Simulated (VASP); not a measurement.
# AgCl: relaxation of the cell

AgCl, Fm-3m (no. 225), 2 atoms in the cell. PBE; PAW potentials Ag, Cl (PBE set).

## Input

INCAR.step1:
```
SYSTEM = AgCl
ALGO = Normal
EDIFF = 1E-8
EDIFFG = -0.005
ENCUT = 470
GGA = PE
IBRION = 2
ISIF = 3
ISMEAR = 0
KPAR = 2
LASPH = .True.
LCHARG = .False.
LREAL = .False.
LWAVE = .False.
NELM = 120
NSW = 60
PREC = Accurate
SIGMA = 0.02
```

INCAR.step2, as INCAR.step1 but for:
```
- EDIFFG = -0.005
- IBRION = 2
+ EDIFFG = -0.001
+ IBRION = 1
```

KPOINTS:
```
k-points
0
Gamma
  10 10 10
```

POSCAR.step1:
```
AgCl
1.0
    0.0000000000      2.7350000000      2.7350000000
    2.7350000000      0.0000000000      2.7350000000
    2.7350000000      2.7350000000      0.0000000000
Ag Cl
1 1
Direct
    0.0000000000      0.0000000000      0.0000000000
    0.5000000000      0.5000000000      0.5000000000
```

Commands (each step's output is kept before the next begins):
```
cat potpaw_PBE.64/Ag/POTCAR potpaw_PBE.64/Cl/POTCAR > POTCAR
cp INCAR.step1 INCAR
cp POSCAR.step1 POSCAR
mpirun -np 2 vasp_std > vasp.out
cp CONTCAR POSCAR
cp INCAR.step2 INCAR
mpirun -np 2 vasp_std > vasp.out
```

## Result

- Volume (A^3): 44.052
- Pressure left (GPa): 0.00
- Ionic steps: 5
- SCF steps in all: 58

Ionic steps (each pass sets up its plane waves anew for its first cell):

| Pass | Step | Energy (eV) | Volume (A^3/atom) | Pressure (GPa) | SCF steps |
|---|---|---|---|---|---|
| 1 | 1 | -5.36577 | 20.4584 | 3.79 | 16 |
| 1 | 2 | -5.39982 | 21.9241 | 0.18 | 11 |
| 1 | 3 | -5.39992 | 22.0206 | -0.01 | 9 |
| 2 | 4 | -5.40134 | 22.0206 | 0.01 | 15 |
| 2 | 5 | -5.40134 | 22.0261 | 0.00 | 7 |

The volume after each pass is 22.0206, 22.0261 A^3/atom.

VASP 6.6.1 took 52 s on 2 cores (Intel Xeon Platinum 8259CL @ 2.50GHz (Skylake/Cascade Lake)), a shared host.
